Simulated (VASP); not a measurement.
# Cr2C (P-3m1) in VASP: a series of runs

Runs on Cr2C. Level: PBEsol+D3(BJ). Tasks: single point.

Everything below comes from runs of VASP 6.6.1. Logs are shortened: lines on timing, memory, paths and dates and some standing lists are left out, and cuts for length are marked.

### Step 1. The cell of the first run

Symmetry: P-3m1, No. 164, trigonal system. The conventional cell has a = 2.816 Å, b = 2.816 Å, c = 4.231 Å, α = 90.00°, β = 90.00°, γ = 120.00°. Within 2.7 Å of Cr (site symmetry 3m) lie 3 C at 1.95 Å and 6 Cr at 2.65 to 2.69 Å. C (site symmetry -3m) has 6 Cr at 1.95 Å within 2.6 Å.

### Step 2. Single point, PBEsol+D3(BJ)

Contents of INCAR:

```
SYSTEM = Cr2C
ALGO = Normal
EDIFF = 1E-6
ENCUT = 600
GGA = PS
GGA_COMPAT = .FALSE.
ISIF = 2
ISMEAR = -1
IVDW = 12
LASPH = .TRUE.
LCHARG = .TRUE.
LELF = .TRUE.
LREAL = .FALSE.
LVHAR = .TRUE.
LWAVE = .FALSE.
NBANDS = 21
NELM = 120
PREC = Accurate
SIGMA = 0.1
```

Contents of KPOINTS:

```
k-points
0
G
  8 8 5
  0 0 0
```

Contents of POSCAR:

```
Cr2C
1.0
    2.8155360000      0.0000000000      0.0000000000
   -1.4077680000      2.4383260000      0.0000000000
    0.0000000000      0.0000000000      4.2309160000
Cr C
2 1
Direct
    0.6666666667      0.3333333333      0.2467070000
    0.3333333333      0.6666666667      0.7532930000
    0.0000000000      0.0000000000      0.5000000000
```

Potentials or basis: VASP PAW PBE potentials, release 64 (Cr_pv, C).

Launch:

```
$ cat potpaw_PBE.64/Cr_pv/POTCAR potpaw_PBE.64/C/POTCAR > POTCAR
$ mpirun -np 1 vasp_std > vasp.out
```

OUTCAR:

```text
SYSTEM = Cr2C
   EDIFF = 1E-6
   ENCUT = 600
   GGA = PS
   ISIF = 2
   ISMEAR = -1
   IVDW = 12
   LASPH = .TRUE.
   LREAL = .FALSE.
   NELM = 120
   PREC = Accurate
 IVDW          = 12

 ion  position               nearest neighbor table
   1  0.667  0.333  0.247-   3 1.95   3 1.95   3 1.95   2 2.65   2 2.65   2 2.65   2 2.69   2 2.69
                             2 2.69
   2  0.333  0.667  0.753-   3 1.95   3 1.95   3 1.95   1 2.65   1 2.65   1 2.65   1 2.69   1 2.69
                             1 2.69
   3  0.000  0.000  0.500-   1 1.95   2 1.95   1 1.95   2 1.95   1 1.95   2 1.95

  LATTYP: Found a hexagonal cell.
 ALAT       =     2.8155360000
 C/A-ratio  =     1.5027035705

  Lattice vectors:

 A1 = (   2.8155360000,   0.0000000000,   0.0000000000)
 A2 = (  -1.4077680000,   2.4383260000,   0.0000000000)
 A3 = (   0.0000000000,   0.0000000000,   4.2309160000)

Analysis of symmetry for initial positions (statically):
=====================================================================
 Subroutine PRICEL returns:
 Original cell was already a primitive cell.

 Routine SETGRP: Setting up the symmetry group for a
 hexagonal supercell.

 Subroutine GETGRP returns: Found 12 space group operations
 (whereof 12 operations were pure point group operations)
 out of a pool of 24 trial point group operations.

The static configuration has the point symmetry D_3d.

Analysis of symmetry for dynamics (positions and initial velocities):
=====================================================================
 Subroutine PRICEL returns:
 Original cell was already a primitive cell.

 Routine SETGRP: Setting up the symmetry group for a
 hexagonal supercell.

 Subroutine GETGRP returns: Found 12 space group operations
 (whereof 12 operations were pure point group operations)
 out of a pool of 24 trial point group operations.

The dynamic configuration has the point symmetry D_3d.

 Subroutine INISYM returns: Found 12 space group operations
 (whereof 12 operations are pure point group operations),
 and found     1 'primitive' translations

----------------------------------------------------------------------------------------

                                     Primitive cell

  volume of cell :      29.0461

  direct lattice vectors                    reciprocal lattice vectors
     2.815536000  0.000000000  0.000000000     0.355172159  0.205058717  0.000000000
    -1.407768000  2.438326000  0.000000000     0.000000000  0.410117433  0.000000000
     0.000000000  0.000000000  4.230916000     0.000000000  0.000000000  0.236355437

  length of vectors
     2.815536000  2.815536259  4.230916000     0.410117471  0.410117433  0.236355437

[... 83 lines left out ...]
   LREAL  =      F    real-space projection
   EDIFFG = 0.1E-04   stopping-criterion for IOM
   NSW    =      0    number of steps for IOM
   IBRION =     -1    ionic relax: 0-MD 1-quasi-New 2-CG
   NFREE  =      0    steps in history (QN), initial steepest desc. (CG)
   ISIF   =      2    stress and relaxation
   ISYM   =      2    0-nonsym 1-usesym 2-fastsym
   POTIM  = 0.5000    time-step for ionic-motion
   TEBEG  =    0.0;   TEEND  =   0.0 temperature during run
   PSTRESS=    0.0 pullay stress
   NELECT =      28.0000    total number of electrons
   NUPDOWN=      -1.0000    fix difference up-down
   EMIN   =  10.00;   EMAX   =-10.00  energy-range for DOS
   EFERMI =   0.00;   METHOD = LEGACY
   ISMEAR =    -1;   SIGMA  =   0.10  broadening in eV -4-tet -1-fermi 0-gaus
   EFERMI_NEDOS =   21; number of points for ismear=-14 and -15
   IALGO  =     38    algorithm
   IMIX   =      4    mixing-type and parameters
     AMIX     =   0.40;   BMIX     =  1.00
     AMIX_MAG =   1.60;   BMIX_MAG =  1.00
  volume/ion in A,a.u.               =       9.68        65.34
  Fermi-wavevector in a.u.,A,eV,Ry     =   1.617205  3.056074 35.584027  2.615352
  Thomas-Fermi vector in A             =   2.711668
   LORBIT       =      0    0 simple, 1 ext, 2 COOP (PROOUT), +10 PAW based schemes
   GGA     = PS    functional components
   LHFCALC =     F    Hartree Fock is set to
   AEXX    =    0.0000 exact exchange contribution
   IVDW    =    12    specifies the selected vdW correction
   LEPSILON=     F    determine dielectric tensor
   LRPA    =     F    only Hartree local field effects (RPA)
 non-spin polarized calculation
  energy-cutoff  :      600.00
  volume of cell :       29.05
 maximum number of plane-waves:      1001
 NGX is ok and might be reduce to    24
   NGX = 11   NGY = 11   NGZ = 17

 number of electron      27.9999992 magnetization

 Free energy of the ion-electron system (eV)
  ---------------------------------------------------
  ext. energy  EPLUGINS =         0.00000000
  ---------------------------------------------------
  free energy    TOTEN  =       -30.49035144 eV

  energy without entropy =      -30.41173323  energy(sigma->0) =      -30.45104234

 E-fermi :  10.5515     XC(G=0): -13.6708

 val. band max:       10.5319624284   @ k =   0.1250   0.1250   0.4000
 cond. band min:      10.5616724454   @ k =   0.2500   0.0000   0.0000
 fundamental gap:      0.0297100170
 Fermi energy:        10.5515102707

 k-point     1 :       0.0000    0.0000    0.0000
  band No.  band energies     occupation
      1     -33.0243      2.00000
      2     -32.6257      2.00000
      3     -32.6257      2.00000
      4     -32.5350      2.00000
      5     -32.5350      2.00000
      6     -32.4378      2.00000
[... 565 lines left out ...]
     20      14.5562      0.00000
     21      17.2599      0.00000

 [... further k-points ...]

------------------------ aborting loop because EDIFF is reached ----------------------------------------

 Edisp (eV)   -1.02495

 E8    (eV) :    -0.6577

  FORCE on cell =-STRESS in cart. coord.  units (eV):
  Direction    XX          YY          ZZ          XY          YZ          ZX
  --------------------------------------------------------------------------------------
  -------------------------------------------------------------------------------------
  Total      -1.94403    -1.94403    -1.91144     0.00000    -0.00000    -0.00000
  in kB    -107.23249  -107.23251  -105.43467     0.00000    -0.00000    -0.00000
  external pressure =     -106.63 kB  Pullay stress =        0.00 kB

 VOLUME and BASIS-vectors are now :
 -----------------------------------------------------------------------------
  energy-cutoff  :      600.00
  volume of cell :       29.05
      direct lattice vectors                 reciprocal lattice vectors
     2.815536000  0.000000000  0.000000000     0.355172159  0.205058717  0.000000000
    -1.407768000  2.438326000  0.000000000     0.000000000  0.410117433  0.000000000
     0.000000000  0.000000000  4.230916000     0.000000000  0.000000000  0.236355437

 POSITION                                       TOTAL-FORCE (eV/Angst)
 -----------------------------------------------------------------------------------
      1.40777      0.81278      1.04380         0.000000      0.000000      0.178193
     -0.00000      1.62555      3.18712        -0.000000     -0.000000     -0.178193
      0.00000      0.00000      2.11546         0.000000      0.000000      0.000000
 -----------------------------------------------------------------------------------
    total drift:                               -0.000000      0.000000      0.000000

  FREE ENERGIE OF THE ION-ELECTRON SYSTEM (eV)
  ---------------------------------------------------
  free  energy   TOTEN  =       -31.5152992557 eV

  energy  without entropy=      -31.4366810423  energy(sigma->0) =      -31.47599015
```

stdout:

```text
POSCAR found type information on POSCAR CrC
 POSCAR found :  2 types and       3 ions
 scaLAPACK will be used
 -----------------------------------------------------------------------------
|                                                                             |
|                                                                             |
|     You enforced a specific xc type in the INCAR file but a different       |
|     I HOPE YOU KNOW WHAT YOU ARE DOING!                                     |
|                                                                             |
 -----------------------------------------------------------------------------

 LDA part: xc-table for (Slater+PW92), standard interpolation
 POSCAR, INCAR and KPOINTS ok, starting setup
 FFT: planning ... GRIDC
 FFT: planning ... GRID_SOFT
 FFT: planning ... GRID
 WAVECAR not read
 entering main loop
```

Run time: 70 s. Hardware: 1 thread of Intel Xeon 8481C, shared host; peak memory 0.18 GiB.

Results:

- Free energy: -31.5153 eV
- Pressure: -10.7 GPa
- Largest force: 0.178 eV/Å
- Band gap on the k mesh: zero (bands 14 and 15 overlap by 1.64 eV)
- Dispersion energy per atom: -0.342 eV

Forces in eV/Å, atoms in the order of the input:
```
Cr   0.000  0.000  0.178
Cr   0.000  0.000 -0.178
C    0.000  0.000  0.000
```

Caveat: the cell stands under tension; the PAW data sets were made with another functional, which shifts forces and pressure a little; the run has no spin polarisation. Spin polarisation is off, so any magnetic state and its effect on volume and gap are missing.

### Step 3. Single point, PBEsol+D3(BJ), collinear spin, ferromagnetic start

Contents of INCAR:

```
SYSTEM = Cr2C
PREC = Accurate ; ENCUT = 600
EDIFF = 1E-6 ; ISMEAR = -1
SIGMA = 0.1 ; LREAL = .False.
LASPH = .True. ; NELM = 200
ALGO = Normal ; ISIF = 2
LWAVE = .False. ; LCHARG = .False.
ISPIN = 2 ; MAGMOM = 2.4 2.4 0
LORBIT = 11 ; LMAXMIX = 4
GGA = PS ; IVDW = 12
NBANDS = 25 ; GGA_COMPAT = .False.
```

Contents of KPOINTS:

```
regular mesh
0
Gamma
  8 8 5
  0 0 0
```

POSCAR is that of step 2.

Potentials or basis: VASP PAW PBE potentials, release 64 (Cr_pv, C).

Launch:

```
$ cat potpaw_PBE.64/Cr_pv/POTCAR potpaw_PBE.64/C/POTCAR > POTCAR
$ mpirun -np 1 vasp_std > vasp.out
```

Wall time 2.2 min (1 thread of Intel Xeon 8481C, shared host); peak memory 0.21 GiB.

It converged, with:

| Item | Value |
| --- | --- |
| Free energy | -31.5153 eV |
| Pressure | -10.7 GPa |
| Largest force | 0.178 eV/Å |
| Band gap on the k mesh | zero (filled and empty bands overlap) |
| Net moment | 0.00 μB per cell |
| Valence electrons inside the program's atomic spheres | Cr 11.14; C 2.48 |
| Dispersion energy per atom | -0.342 eV |

Forces on the atoms (eV/Å):
```
Cr   0.000  0.000  0.178
Cr   0.000  0.000 -0.178
C    0.000  0.000  0.000
```

Stress tensor (GPa, compression positive):
```
-10.77   0.00   0.00
  0.00 -10.77   0.00
  0.00   0.00 -10.58
```

Levels at points of the mesh, in eV from the Fermi level:
Spin up:
```tsv
k point	band 10	band 11	band 12	band 13	band 14	band 15	band 16	band 17	band 18	band 19
(0.00, 0.00, 0.00)	-3.93	-2.37	-0.87	-0.87	-0.81	-0.77	-0.77	0.40	0.40	2.50
(0.50, 0.00, 0.00)	-4.38	-3.75	-2.42	-1.01	0.71	1.07	1.43	1.91	1.96	2.34
```
Spin down:
| k point | band 12 | band 13 | band 14 | band 15 | band 16 | band 17 |
| --- | --- | --- | --- | --- | --- | --- |
| (0.00, 0.00, 0.00) | -0.87 | -0.87 | -0.81 | -0.77 | -0.77 | 0.40 |
| (0.50, 0.00, 0.00) | -2.42 | -1.01 | 0.71 | 1.07 | 1.43 | 1.91 |

Caveat: the cell stands under tension; an empty level that is flat over the whole mesh can mark a ghost state of the potentials, or a narrow d or f band; the moments typed at the start vanished in this run; the PAW data sets were made with another functional, which shifts forces and pressure a little.

### Step 4. Single point, PBEsol+D3(BJ), collinear spin, antiferromagnetic start

Contents of INCAR:

```
SYSTEM = Cr2C
PREC = Accurate
ENCUT = 600
EDIFF = 1E-6
ISMEAR = -1
SIGMA = 0.1
LREAL = .False.
LASPH = .True.
NELM = 200
ALGO = Normal
ISIF = 2
LWAVE = .False.
LCHARG = .True.
ISPIN = 2
MAGMOM = 2.4 -2.4 0
LORBIT = 11
LMAXMIX = 4
GGA = PS
IVDW = 12
LELF = .True.
LVHAR = .True.
NBANDS = 25
GGA_COMPAT = .False.
```

Contents of KPOINTS:

```
Automatic mesh
0
Gamma
  8 8 5
  0 0 0
```

POSCAR is that of step 3.

Launch:

```
$ cat potpaw_PBE.64/Cr_pv/POTCAR potpaw_PBE.64/C/POTCAR > POTCAR
$ mpirun -np 1 vasp_std > vasp.out
```

It took 2.5 min on 1 thread of Intel Xeon 8481C, shared host; peak memory 0.21 GiB.

Results (log left out):

```yaml
Free_energy: -31.5153 eV
Pressure: -10.6 GPa
Largest_force: 0.179 eV/Å
Band_gap_on_the_k_mesh: zero (filled and empty bands overlap)
Net_moment: 0.00 μB per cell
Valence_electrons_inside_the_program's_atomic_spheres: Cr 11.14; C 2.48
Dispersion_energy_per_atom: -0.342 eV
```

Forces in eV/Å, atoms in the order of the input:
```
Cr   0.000  0.000  0.179
Cr   0.000  0.000 -0.179
C    0.000  0.000  0.000
```

Stress tensor (GPa, compression positive):
```
-10.69   0.00   0.00
  0.00 -10.69   0.00
  0.00   0.00 -10.52
```

Levels at points of the mesh, in eV from the Fermi level:
Spin up:
```csv
k point,band 10,band 11,band 12,band 13,band 14,band 15,band 16,band 17,band 18,band 19
"(0.00, 0.00, 0.00)",-3.93,-2.37,-0.87,-0.87,-0.81,-0.77,-0.77,0.40,0.40,2.50
"(0.50, 0.00, 0.00)",-4.38,-3.75,-2.42,-1.01,0.71,1.07,1.43,1.91,1.96,2.34
```
Spin down:
```
           k point  band 10  band 11  band 12  band 13  band 14  band 15  band 16  band 17  band 18  band 19
(0.00, 0.00, 0.00)    -3.93    -2.37    -0.87    -0.87    -0.81    -0.77    -0.77     0.40     0.40     2.50
(0.50, 0.00, 0.00)    -4.38    -3.75    -2.42    -1.01     0.71     1.07     1.43     1.91     1.96     2.34
```

Caveat: the cell stands under tension; an empty level that is flat over the whole mesh can mark a ghost state of the potentials, or a narrow d or f band; the moments typed at the start vanished in this run; the PAW data sets were made with another functional, which shifts forces and pressure a little.

The gap in the log of VASP goes by the Fermi energy; the results here count the filled bands.